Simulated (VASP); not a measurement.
Re3Pt under changes of volume

One of the cells (15.457 Å³/atom); the others are scaled copies at fixed shape and fractional positions:

```
CELL_PARAMETERS angstrom
2.80659 0.00000 0.00000
-1.40330 2.43058 0.00000
0.00000 0.00000 9.06352
ATOMIC_POSITIONS crystal
Pt 0.00000 0.00000 0.00000
Re 0.66667 0.33333 0.74590
Re 0.66667 0.33333 0.25410
Re 0.00000 0.00000 0.50000
```

The cell comes from a database or a generator and needn't be the stable form of this composition.

```yaml
Program: VASP 6.6.1
Functional: PBE
Potentials_or_basis: VASP PAW PBE potentials, release 64 (Pt, Re)
Cutoff: 520 eV
k_mesh: 11 × 11 × 3
Occupations: fermi-dirac, width 0.05 eV
Spin: no spin polarisation
```

| volume (Å³/atom) | energy over the lowest point (meV/atom) | pressure (GPa) | largest force (eV/Å) |
| --- | --- | --- | --- |
| 14.245 | 44.48 | 20.4 | 0.277 |
| 14.548 | 14.28 | 11.5 | 0.185 |
| 14.851 | 0.00 | 3.6 | 0.097 |
| 15.457 | ? | ? | ? |
| 15.760 | 36.12 | -15.4 | 0.141 |
| 16.063 | 69.79 | -20.3 | 0.212 |

**Question.** What does the run at 15.457 Å³/atom give?

**Answer.** Energy over the lowest point 12.39 meV/atom; pressure -9.8 GPa; largest force 0.066 eV/Å.

Worked out: A Birch-Murnaghan fit of order 3 (a polynomial in V^(-2/3)) to the other rows has its minimum at 15.00 Å³/atom with B0 = V·E''(V) = 349 GPa and B' = 4.8 at fixed shape and positions, which overstates the stiffness. It gives 12.41 meV/atom at 15.457 Å³/atom, against the run's 12.39, and -dE/dV = -9.7 GPa, against -9.8.

Energies are extrapolated to zero smearing.

Cost: 6 timed runs behind this (PBE equation of state; inputs of 4 atoms) took 40 to 56 s of wall time each (median 53 s), on one MPI rank of AMD EPYC 9R45 (Zen 5). Launch command: `mpirun -np 1 vasp_std > vasp.out`. The hosts were shared with other jobs.
